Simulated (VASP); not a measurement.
# AlBO3 (R-3c) in VASP: relaxation of the atoms with r2SCAN

Aim: the relaxation of the atoms of AlBO3 with r2SCAN.

All numbers are computed with VASP 6.6.1; they aren't measurements. Logs are shortened: lines on timing, memory, paths and dates and some standing lists are left out, and cuts for length are marked.

## Step 1: The cell of the first run

Symmetry: R-3c, No. 167, trigonal system. The conventional cell has a = 4.488 Å, b = 4.488 Å, c = 13.820 Å, α = 90.00°, β = 90.00°, γ = 120.00°. Al (site symmetry -3) has 6 O at 1.93 Å within 2.6 Å. B (site symmetry 32) has 3 O at 1.39 Å within 1.9 Å. O (site symmetry 2) has 1 B at 1.39 Å and 2 Al at 1.93 Å within 2.0 Å.

## Step 2: Relaxation of the atoms, r2SCAN

The input, POSCAR:

```
AlBO3
1.0
    4.4881590000      0.0000000000      0.0000000000
   -2.2440790000      3.8868650000      0.0000000000
   -2.2440790000      1.2956220000      4.6066720000
Al B O
2 2 6
Direct
    0.0000000000      0.0000000000      0.0000000000
    0.5000000000      0.5000000000      0.5000000000
    0.2500000000      0.7500000000      0.7500000000
    0.7500000000      0.2500000000      0.2500000000
    0.9409600000      0.7500000000      0.7500000000
    0.2500000000      0.4409600000      0.7500000000
    0.5590400000      0.0590400000      0.7500000000
    0.0590400000      0.2500000000      0.2500000000
    0.7500000000      0.5590400000      0.2500000000
    0.4409600000      0.9409600000      0.2500000000
```

The input, INCAR.step1:

```
PREC     = Accurate       # precision mode
ENCUT    = 520            # plane-wave cutoff, eV
ISMEAR   = -1             # smearing method
SIGMA    = 0.0497         # smearing width, eV
LREAL    = F              # projectors in reciprocal space
LASPH    = T              # aspherical terms in the spheres
NELM     = 60             # most SCF steps
GGA      = PE             # functional
ALGO     = Normal         # electronic algorithm
EDIFF    = 1E-4           # SCF threshold, eV
LWAVE    = T              # write WAVECAR
LCHARG   = F              # write CHGCAR
```

The input, INCAR.step2:

```
PREC     = Accurate       # precision mode
ENCUT    = 520            # plane-wave cutoff, eV
EDIFF    = 1E-7           # SCF threshold, eV
ISMEAR   = -1             # smearing method
SIGMA    = 0.0497         # smearing width, eV
LREAL    = F              # projectors in reciprocal space
LASPH    = T              # aspherical terms in the spheres
NELM     = 60             # most SCF steps
ALGO     = Normal         # electronic algorithm
ISIF     = 2              # what is computed and relaxed
LWAVE    = F              # write WAVECAR
LCHARG   = F              # write CHGCAR
METAGGA  = R2SCAN         # meta-GGA
LMIXTAU  = T            
IBRION   = 2              # ionic algorithm
NSW      = 60             # ionic steps
EDIFFG   = -0.03          # ionic threshold
ISTART   = 1
```

The input, KPOINTS:

```
regular mesh
0
Gamma
  5 5 5
```

Potentials or basis: VASP PAW PBE potentials, release 64 (Al, B, O).

Run with:

```bash
cat potpaw_PBE.64/Al/POTCAR potpaw_PBE.64/B/POTCAR potpaw_PBE.64/O/POTCAR > POTCAR
cp INCAR.step1 INCAR
mpirun -np 1 vasp_std > vasp.out
cp INCAR.step2 INCAR
mpirun -np 1 vasp_std > vasp.out
```

OUTCAR:

```text
PREC = Accurate
   ENCUT = 520
   EDIFF = 1E-7
   ISMEAR = -1
   LREAL = F
   LASPH = T
   NELM = 60
   ISIF = 2
   METAGGA = R2SCAN
   IBRION = 2
   NSW = 60
   EDIFFG = -0.03
   ISTART = 1

 ion  position               nearest neighbor table
   1  0.000  0.000  0.000-   7 1.93  10 1.93   8 1.93   5 1.93   9 1.93   6 1.93
   2  0.500  0.500  0.500-   6 1.93   9 1.93   7 1.93  10 1.93   5 1.93   8 1.93
   3  0.250  0.750  0.750-   5 1.39   6 1.39   7 1.39
   4  0.750  0.250  0.250-   8 1.39   9 1.39  10 1.39
   5  0.941  0.750  0.750-   3 1.39   1 1.93   2 1.93
   6  0.250  0.441  0.750-   3 1.39   2 1.93   1 1.93
   7  0.559  0.059  0.750-   3 1.39   1 1.93   2 1.93
   8  0.059  0.250  0.250-   4 1.39   1 1.93   2 1.93
   9  0.750  0.559  0.250-   4 1.39   2 1.93   1 1.93
  10  0.441  0.941  0.250-   4 1.39   1 1.93   2 1.93

  LATTYP: Found a trigonal (rhomboedric) cell.
 ALAT       =     5.2854486281
 COS(alpha) =     0.6394680444

  Lattice vectors:

 A1 = (  -0.0000000000,  -2.5912430000,   4.6066720000)
 A2 = (   2.2440800000,   1.2956220000,   4.6066720000)
 A3 = (  -2.2440790000,   1.2956220000,   4.6066720000)

Analysis of symmetry for initial positions (statically):
=====================================================================
 Subroutine PRICEL returns:
 Original cell was already a primitive cell.

 Routine SETGRP: Setting up the symmetry group for a
 trigonal (rhombohedral) supercell.

 Subroutine GETGRP returns: Found 12 space group operations
 (whereof  6 operations were pure point group operations)
 out of a pool of 12 trial point group operations.

The static configuration has the point symmetry S_6 .
 The point group associated with its full space group is D_3d.

Analysis of symmetry for dynamics (positions and initial velocities):
=====================================================================
 Subroutine PRICEL returns:
 Original cell was already a primitive cell.

 Routine SETGRP: Setting up the symmetry group for a
 trigonal (rhombohedral) supercell.

 Subroutine GETGRP returns: Found 12 space group operations
 (whereof  6 operations were pure point group operations)
 out of a pool of 12 trial point group operations.

The dynamic configuration has the point symmetry S_6 .
 The point group associated with its full space group is D_3d.

 Subroutine INISYM returns: Found 12 space group operations
 (whereof  6 operations are pure point group operations),
 and found     1 'primitive' translations

----------------------------------------------------------------------------------------

                                     Primitive cell

  volume of cell :      80.3628

  direct lattice vectors                    reciprocal lattice vectors
     4.488159000  0.000000000  0.000000000     0.222808506  0.128638347  0.072358791
    -2.244079000  3.886865000  0.000000000     0.000000000  0.257276751 -0.072358835
    -2.244079000  1.295622000  4.606672000     0.000000000  0.000000000  0.217076449

  length of vectors
     4.488159000  4.488163331  5.285447364     0.267258768  0.267258541  0.217076449

  position of ions in fractional coordinates (direct lattice)
     0.000000000  0.000000000  0.000000000
     0.500000000  0.500000000  0.500000000
     0.250000000  0.750000000  0.750000000
     0.750000000  0.250000000  0.250000000
     0.940960000  0.750000000  0.750000000
     0.250000000  0.440960000  0.750000000
     0.559040000  0.059040000  0.750000000
     0.059040000  0.250000000  0.250000000
     0.750000000  0.559040000  0.250000000
     0.440960000  0.940960000  0.250000000

  ion indices of the primitive-cell ions
   primitive index   ion index
                 1           1
                 2           2
                 3           3
                 4           4
                 5           5
                 6           6
                 7           7
                 8           8
                 9           9
                10          10

----------------------------------------------------------------------------------------

 KPOINTS: regular mesh

Automatic generation of k-mesh.
 Grid dimensions read from file:
 generate k-points for:    5    5    5

 Generating k-lattice:

  Cartesian coordinates                     Fractional coordinates (reciprocal lattice)
     0.044561701  0.025727669  0.014471758     0.200000000  0.000000000  0.000000000
     0.000000000  0.051455350 -0.014471767     0.000000000  0.200000000 -0.000000000
     0.000000000  0.000000000  0.043415290     0.000000000  0.000000000  0.200000000

  Length of vectors
     0.053451754  0.053451708  0.043415290

  Shift w.r.t. Gamma in fractional coordinates (k-lattice)
     0.000000000  0.000000000  0.000000000

 Subroutine IBZKPT returns following result:
 ===========================================

 Found     19 irreducible k-points:

 Following reciprocal coordinates:
            Coordinates               Weight
  0.000000  0.000000  0.000000      1.000000
  0.200000 -0.000000 -0.000000      6.000000
  0.400000 -0.000000 -0.000000      6.000000
  0.200000  0.200000 -0.000000      6.000000
  0.400000  0.200000 -0.000000     12.000000
 -0.400000  0.200000 -0.000000     12.000000
[... 11 lines left out ...]
  0.000000  0.000000  0.400000      2.000000
  0.200000 -0.000000  0.400000      6.000000
   k-points           NKPTS =     19   k-points in BZ     NKDIM =     19   number of bands    NBANDS=     30
   number of dos      NEDOS =    301   number of ions     NIONS =     10
   total plane-waves  NPLWV =  51840
   dimension x,y,z NGX =    36 NGY =   36 NGZ =   40
   dimension x,y,z NGXF=    72 NGYF=   72 NGZF=   80
   ions per type =               2   2   6
   NGX,Y,Z   is equivalent  to a cutoff of  13.33, 13.33, 12.58 a.u.
   NGXF,Y,Z  is equivalent  to a cutoff of  26.67, 26.67, 25.16 a.u.
 SYSTEM =  unknown system
   PREC   = accura    normal or accurate (medium, high low for compatibility)
   ISTART =      1    job   : 0-new  1-cont  2-samecut
   ICHARG =      0    charge: 1-file 2-atom 10-const
   ISPIN  =      1    spin polarized calculation?
   LNONCOLLINEAR =      F non collinear calculations
   LSORBIT =      F    spin-orbit coupling
   LASPH  =      T    aspherical Exc in radial PAW
   ENCUT  =  520.0 eV  38.22 Ry    6.18 a.u.   8.35  8.35  9.83*2*pi/ulx,y,z
   NELM   =     60;   NELMIN=  2; NELMDL=  0     # of ELM steps
   EDIFF  = 0.1E-06   stopping-criterion for ELM
   LREAL  =      F    real-space projection
   EDIFFG = -.3E-01   stopping-criterion for IOM
   NSW    =     60    number of steps for IOM
   IBRION =      2    ionic relax: 0-MD 1-quasi-New 2-CG
   NFREE  =      1    steps in history (QN), initial steepest desc. (CG)
   ISIF   =      2    stress and relaxation
   ISYM   =      2    0-nonsym 1-usesym 2-fastsym
   POTIM  = 0.5000    time-step for ionic-motion
   TEBEG  =    0.0;   TEEND  =   0.0 temperature during run
   PSTRESS=    0.0 pullay stress
   NELECT =      48.0000    total number of electrons
   NUPDOWN=      -1.0000    fix difference up-down
   EMIN   =  10.00;   EMAX   =-10.00  energy-range for DOS
   EFERMI =   0.00;   METHOD = LEGACY
   ISMEAR =    -1;   SIGMA  =   0.05  broadening in eV -4-tet -1-fermi 0-gaus
   EFERMI_NEDOS =   21; number of points for ismear=-14 and -15
   IALGO  =     38    algorithm
   IMIX   =      4    mixing-type and parameters
     AMIX     =   0.40;   BMIX     =  1.00
     AMIX_MAG =   1.60;   BMIX_MAG =  1.00
  volume/ion in A,a.u.               =       8.04        54.23
  Fermi-wavevector in a.u.,A,eV,Ry     =   1.378702  2.605368 25.862197  1.900818
  Thomas-Fermi vector in A             =   2.503739
   LORBIT       =      0    0 simple, 1 ext, 2 COOP (PROOUT), +10 PAW based schemes
   METAGGA = R2SCAN    functional components
   LHFCALC =     F    Hartree Fock is set to
   AEXX    =    0.0000 exact exchange contribution
   IVDW    =     0    specifies the selected vdW correction
   LEPSILON=     F    determine dielectric tensor
   LRPA    =     F    only Hartree local field effects (RPA)
 conjugate gradient relaxation of ions
 non-spin polarized calculation
  energy-cutoff  :      520.00
  volume of cell :       80.36
 maximum number of plane-waves:      2177
 NGX is ok and might be reduce to    36
   NGX = 17   NGY = 17   NGZ = 19

--------------------------------------- Ionic step        1  -------------------------------------------

 number of electron      47.9999998 magnetization

 Free energy of the ion-electron system (eV)
  ---------------------------------------------------
  ext. energy  EPLUGINS =         0.00000000
  ---------------------------------------------------
  free energy    TOTEN  =       -93.75413982 eV

  energy without entropy =      -93.75413982  energy(sigma->0) =      -93.75413982

------------------------ aborting loop because EDIFF is reached ----------------------------------------

  FORCE on cell =-STRESS in cart. coord.  units (eV):
  Direction    XX          YY          ZZ          XY          YZ          ZX
  --------------------------------------------------------------------------------------
  -------------------------------------------------------------------------------------
  Total       -2.4937439     -2.4937506     -1.5254499     -0.0000003     -0.0000001     -0.0000001
  in kB      -49.7172894    -49.7174247    -30.4126000     -0.0000064     -0.0000022     -0.0000022
  external PRESSURE =     -43.2824380 kB  Pullay stress =       0.0000000 kB
[... 73 lines left out ...]
  energy  without entropy=      -93.7519294496  energy(sigma->0) =      -93.75192945

--------------------------------------- Ionic step        3  -------------------------------------------

 number of electron      47.9999999 magnetization

 Free energy of the ion-electron system (eV)
  ---------------------------------------------------
  ext. energy  EPLUGINS =         0.00000000
  ---------------------------------------------------
  free energy    TOTEN  =       -93.75642881 eV

  energy without entropy =      -93.75642881  energy(sigma->0) =      -93.75642881

 E-fermi :   5.5485     XC(G=0): -12.1056

 val. band max:        4.4300409141   @ k =   0.0000   0.0000   0.0000
 cond. band min:      11.2413150563   @ k =   0.0000   0.0000   0.2000
 fundamental gap:      6.8112741422
 Fermi energy:         5.5485289590

 k-point     1 :       0.0000    0.0000    0.0000
  band No.  band energies     occupation
      1     -16.9120      2.00000
      2     -15.3473      2.00000
      3     -14.1458      2.00000
      4     -14.1458      2.00000
      5     -13.9926      2.00000
      6     -13.9926      2.00000
[... 653 lines left out ...]
  FREE ENERGIE OF THE ION-ELECTRON SYSTEM (eV)
  ---------------------------------------------------
  free  energy   TOTEN  =       -93.7564288055 eV

  energy  without entropy=      -93.7564288055  energy(sigma->0) =      -93.75642881

 reached required accuracy - stopping structural energy minimisation
```

Wall time 4.6 min (1 thread of Intel Xeon Platinum 8488C (Sapphire Rapids), shared host); peak memory 0.24 GiB.

Results:

- Free energy: -93.7564 eV
- Energy gained by relaxing: 0.2 meV/atom
- Ionic steps: 3
- Pressure after relaxing: -3.8 GPa
- Band gap on the k mesh: 6.81 eV (least direct gap 6.94 eV)

Step by step:
| step | energy change (eV) | largest force (eV/Å) | pressure (GPa) |
| --- | --- | --- | --- |
| 1 | 0.0000 | 0.1944 | -4.33 |
| 2 | 0.0022 | 0.2755 | -2.95 |
| 3 | -0.0023 | 0.0010 | -3.78 |

Final structure:
```xyz
10
Lattice="4.4882 0.0000 0.0000 -2.2441 3.8869 0.0000 -2.2441 1.2956 4.6067" Properties=species:S:1:pos:R:3 pbc="T T T"
Al    0.0000    0.0000    0.0000
Al    0.0000    2.5912    2.3033
B    -2.2441    3.8869    3.4550
B     2.2441    1.2956    1.1517
O     0.8610    3.8869    3.4550
O    -1.5525    2.6891    3.4550
O     0.6916    1.1978    3.4550
O    -0.8610    1.2956    1.1517
O     1.5525    2.4934    1.1517
O    -0.6916    3.9847    1.1517
```

Levels at points of the mesh, in eV from the valence-band top:
```csv
k point,band 21,band 22,band 23,band 24,band 25,band 26,band 27,band 28
"(0.00, 0.00, 0.00)",-1.10,-0.83,0.00,0.00,7.05,7.22,9.53,11.90
```

Caveat: the PAW data sets were made with another functional, which shifts forces and pressure a little. r2SCAN opens gaps a little over a GGA but as a rule still falls short of measured ones.
